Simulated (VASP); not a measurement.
# IrPt3 (Pm-3m) in VASP: a series of runs, part 2 of 2

VASP 6.6.1. Earlier steps stand in the parts before.

**3. Single point, LDA**

INCAR reads:

```
PREC = Accurate ; ENCUT = 520
EDIFF = 1E-7 ; ISMEAR = -1
SIGMA = 0.05 ; LREAL = False
LASPH = True ; NELM = 60
ALGO = Fast ; ISIF = 2
LWAVE = False ; LCHARG = False
GGA = CA ; NBANDS = 28
```

KPOINTS reads:

```
regular mesh
0
Gamma
  7 7 7
```

POSCAR reads:

```
IrPt3
1.0
    3.9512530000      0.0000000000      0.0000000000
    0.0000000000      3.9512530000      0.0000000000
    0.0000000000      0.0000000000      3.9512530000
Pt Ir
3 1
Direct
    0.5000000000      0.5000000000      0.0000000000
    0.5000000000      0.0000000000      0.5000000000
    0.0000000000      0.5000000000      0.5000000000
    0.0000000000      0.0000000000      0.0000000000
```

Potentials or basis: VASP PAW LDA potentials, release 64 (Pt, Ir).

The run is started by

```sh
$ cat potpaw_LDA.64/Pt/POTCAR potpaw_LDA.64/Ir/POTCAR > POTCAR
$ mpirun -np 1 vasp_std > vasp.out
```

OUTCAR:

```text
PREC = Accurate
   ENCUT = 520
   EDIFF = 1E-7
   ISMEAR = -1
   LREAL = False
   LASPH = True
   NELM = 60
   ISIF = 2
   GGA = CA

 ion  position               nearest neighbor table
   1  0.500  0.500  0.000-   2 2.79   3 2.79   4 2.79   2 2.79   3 2.79   2 2.79   4 2.79   2 2.79
                             3 2.79   4 2.79   3 2.79   4 2.79
   2  0.500  0.000  0.500-   1 2.79   3 2.79   4 2.79   1 2.79   4 2.79   1 2.79   3 2.79   1 2.79
                             3 2.79   4 2.79   4 2.79   3 2.79
   3  0.000  0.500  0.500-   1 2.79   2 2.79   4 2.79   1 2.79   4 2.79   2 2.79   4 2.79   4 2.79
                             1 2.79   2 2.79   1 2.79   2 2.79
   4  0.000  0.000  0.000-   1 2.79   2 2.79   3 2.79   2 2.79   3 2.79   1 2.79   3 2.79   3 2.79
                             1 2.79   2 2.79   2 2.79   1 2.79

  LATTYP: Found a simple cubic cell.
 ALAT       =     3.9512530000

  Lattice vectors:

 A1 = (   3.9512530000,   0.0000000000,   0.0000000000)
 A2 = (   0.0000000000,   3.9512530000,   0.0000000000)
 A3 = (   0.0000000000,   0.0000000000,   3.9512530000)

Analysis of symmetry for initial positions (statically):
=====================================================================
 Subroutine PRICEL returns:
 Original cell was already a primitive cell.

 Routine SETGRP: Setting up the symmetry group for a
 simple cubic supercell.

 Subroutine GETGRP returns: Found 48 space group operations
 (whereof 48 operations were pure point group operations)
 out of a pool of 48 trial point group operations.

The static configuration has the point symmetry O_h .

Analysis of symmetry for dynamics (positions and initial velocities):
=====================================================================
 Subroutine PRICEL returns:
 Original cell was already a primitive cell.

 Routine SETGRP: Setting up the symmetry group for a
 simple cubic supercell.

 Subroutine GETGRP returns: Found 48 space group operations
 (whereof 48 operations were pure point group operations)
 out of a pool of 48 trial point group operations.

The dynamic configuration has the point symmetry O_h .

 Subroutine INISYM returns: Found 48 space group operations
 (whereof 48 operations are pure point group operations),
 and found     1 'primitive' translations

----------------------------------------------------------------------------------------

                                     Primitive cell

  volume of cell :      61.6885

  direct lattice vectors                    reciprocal lattice vectors
     3.951253000  0.000000000  0.000000000     0.253084275  0.000000000  0.000000000
     0.000000000  3.951253000  0.000000000     0.000000000  0.253084275  0.000000000
     0.000000000  0.000000000  3.951253000     0.000000000  0.000000000  0.253084275

  length of vectors
     3.951253000  3.951253000  3.951253000     0.253084275  0.253084275  0.253084275

  position of ions in fractional coordinates (direct lattice)
     0.500000000  0.500000000  0.000000000
     0.500000000  0.000000000  0.500000000
     0.000000000  0.500000000  0.500000000
     0.000000000  0.000000000  0.000000000

  ion indices of the primitive-cell ions
   primitive index   ion index
                 1           1
                 2           2
                 3           3
[... 27 lines left out ...]

 Following reciprocal coordinates:
            Coordinates               Weight
  0.000000  0.000000  0.000000      1.000000
  0.142857  0.000000  0.000000      6.000000
  0.285714  0.000000  0.000000      6.000000
  0.428571  0.000000  0.000000      6.000000
  0.142857  0.142857  0.000000     12.000000
  0.285714  0.142857  0.000000     24.000000
[... 12 lines left out ...]
  0.428571  0.428571  0.285714     24.000000
  0.428571  0.428571  0.428571      8.000000
   k-points           NKPTS =     20   k-points in BZ     NKDIM =     20   number of bands    NBANDS=     28
   number of dos      NEDOS =    301   number of ions     NIONS =      4
   total plane-waves  NPLWV =  27000
   dimension x,y,z NGX =    30 NGY =   30 NGZ =   30
   dimension x,y,z NGXF=    60 NGYF=   60 NGZF=   60
   ions per type =               3   1
   NGX,Y,Z   is equivalent  to a cutoff of  12.62, 12.62, 12.62 a.u.
   NGXF,Y,Z  is equivalent  to a cutoff of  25.24, 25.24, 25.24 a.u.
 SYSTEM =  unknown system
   PREC   = accura    normal or accurate (medium, high low for compatibility)
   ISTART =      0    job   : 0-new  1-cont  2-samecut
   ICHARG =      2    charge: 1-file 2-atom 10-const
   ISPIN  =      1    spin polarized calculation?
   LNONCOLLINEAR =      F non collinear calculations
   LSORBIT =      F    spin-orbit coupling
   LASPH  =      T    aspherical Exc in radial PAW
   ENCUT  =  520.0 eV  38.22 Ry    6.18 a.u.   7.35  7.35  7.35*2*pi/ulx,y,z
   NELM   =     60;   NELMIN=  2; NELMDL= -5     # of ELM steps
   EDIFF  = 0.1E-06   stopping-criterion for ELM
   LREAL  =      F    real-space projection
   EDIFFG = 0.1E-05   stopping-criterion for IOM
   NSW    =      0    number of steps for IOM
   IBRION =     -1    ionic relax: 0-MD 1-quasi-New 2-CG
   NFREE  =      0    steps in history (QN), initial steepest desc. (CG)
   ISIF   =      2    stress and relaxation
   ISYM   =      2    0-nonsym 1-usesym 2-fastsym
   POTIM  = 0.5000    time-step for ionic-motion
   TEBEG  =    0.0;   TEEND  =   0.0 temperature during run
   PSTRESS=    0.0 pullay stress
   NELECT =      39.0000    total number of electrons
   NUPDOWN=      -1.0000    fix difference up-down
   EMIN   =  10.00;   EMAX   =-10.00  energy-range for DOS
   EFERMI =   0.00;   METHOD = LEGACY
   ISMEAR =    -1;   SIGMA  =   0.05  broadening in eV -4-tet -1-fermi 0-gaus
   EFERMI_NEDOS =   21; number of points for ismear=-14 and -15
   IALGO  =     68    algorithm
   IMIX   =      4    mixing-type and parameters
     AMIX     =   0.40;   BMIX     =  1.00
     AMIX_MAG =   1.60;   BMIX_MAG =  1.00
  volume/ion in A,a.u.               =      15.42       104.07
  Fermi-wavevector in a.u.,A,eV,Ry     =   1.405060  2.655178 26.860534  1.974194
  Thomas-Fermi vector in A             =   2.527559
   LORBIT       =      0    0 simple, 1 ext, 2 COOP (PROOUT), +10 PAW based schemes
   GGA     = CA    functional components
   LHFCALC =     F    Hartree Fock is set to
   AEXX    =    0.0000 exact exchange contribution
   IVDW    =     0    specifies the selected vdW correction
   LEPSILON=     F    determine dielectric tensor
   LRPA    =     F    only Hartree local field effects (RPA)
 non-spin polarized calculation
 RMM-DIIS sequential band-by-band and
  energy-cutoff  :      520.00
  volume of cell :       61.69
 maximum number of plane-waves:      1677
 NGX is ok and might be reduce to    30
   NGX = 15   NGY = 15   NGZ = 15

 number of electron      39.0000009 magnetization

 Free energy of the ion-electron system (eV)
  ---------------------------------------------------
  ext. energy  EPLUGINS =         0.00000000
  ---------------------------------------------------
  free energy    TOTEN  =       -32.39278480 eV

  energy without entropy =      -32.32488539  energy(sigma->0) =      -32.35883510

 E-fermi :  10.2708     XC(G=0): -13.5806

 val. band max:       10.2652955122   @ k =   0.1429   0.1429   0.0000
 cond. band min:      10.2727304082   @ k =   0.4286   0.4286   0.2857
 fundamental gap:      0.0074348960
 Fermi energy:        10.2708129219

 k-point     1 :       0.0000    0.0000    0.0000
  band No.  band energies     occupation
      1       0.1922      2.00000
      2       3.2788      2.00000
      3       3.3892      2.00000
      4       3.3892      2.00000
      5       3.7933      2.00000
      6       3.7933      2.00000
[... 609 lines left out ...]
     27      16.2797      0.00000
     28      17.2617      0.00000

------------------------ aborting loop because EDIFF is reached ----------------------------------------

  FORCE on cell =-STRESS in cart. coord.  units (eV):
  Direction    XX          YY          ZZ          XY          YZ          ZX
  --------------------------------------------------------------------------------------
  -------------------------------------------------------------------------------------
  Total       -6.1173343     -6.1173343     -6.1173343      0.0000000      0.0000000     -0.0000000
  in kB     -158.8796537   -158.8796537   -158.8796537      0.0000000      0.0000000     -0.0000000
  external PRESSURE =    -158.8796537 kB  Pullay stress =       0.0000000 kB

 VOLUME and BASIS-vectors are now :
 -----------------------------------------------------------------------------
  energy-cutoff  :      520.00
  volume of cell :       61.69
      direct lattice vectors                 reciprocal lattice vectors
     3.951253000  0.000000000  0.000000000     0.253084275  0.000000000  0.000000000
     0.000000000  3.951253000  0.000000000     0.000000000  0.253084275  0.000000000
     0.000000000  0.000000000  3.951253000     0.000000000  0.000000000  0.253084275

 POSITION                                       TOTAL-FORCE (eV/Angst)
 -----------------------------------------------------------------------------------
      1.97563      1.97563      0.00000         0.000000      0.000000      0.000000
      1.97563      0.00000      1.97563         0.000000      0.000000      0.000000
      0.00000      1.97563      1.97563         0.000000      0.000000      0.000000
      0.00000      0.00000      0.00000         0.000000      0.000000      0.000000
 -----------------------------------------------------------------------------------
    total drift:                                0.000000      0.000000     -0.000000

  FREE ENERGIE OF THE ION-ELECTRON SYSTEM (eV)
  ---------------------------------------------------
  free  energy   TOTEN  =       -32.3927848043 eV

  energy  without entropy=      -32.3248853920  energy(sigma->0) =      -32.35883510
```

Wall time 27 s (1 thread of AMD EPYC 7R13, shared host); peak memory 0.16 GiB.

Results:

- Free energy: -32.3928 eV
- Pressure: -15.9 GPa
- Band gap on the k mesh: none (metal or under the smearing width)

Caveat: so large a pressure means that the cell lies far from this level's equilibrium, or that cutoff or potentials fall short. Spin-orbit coupling is left out, which matters for the levels of Ir, Pt.
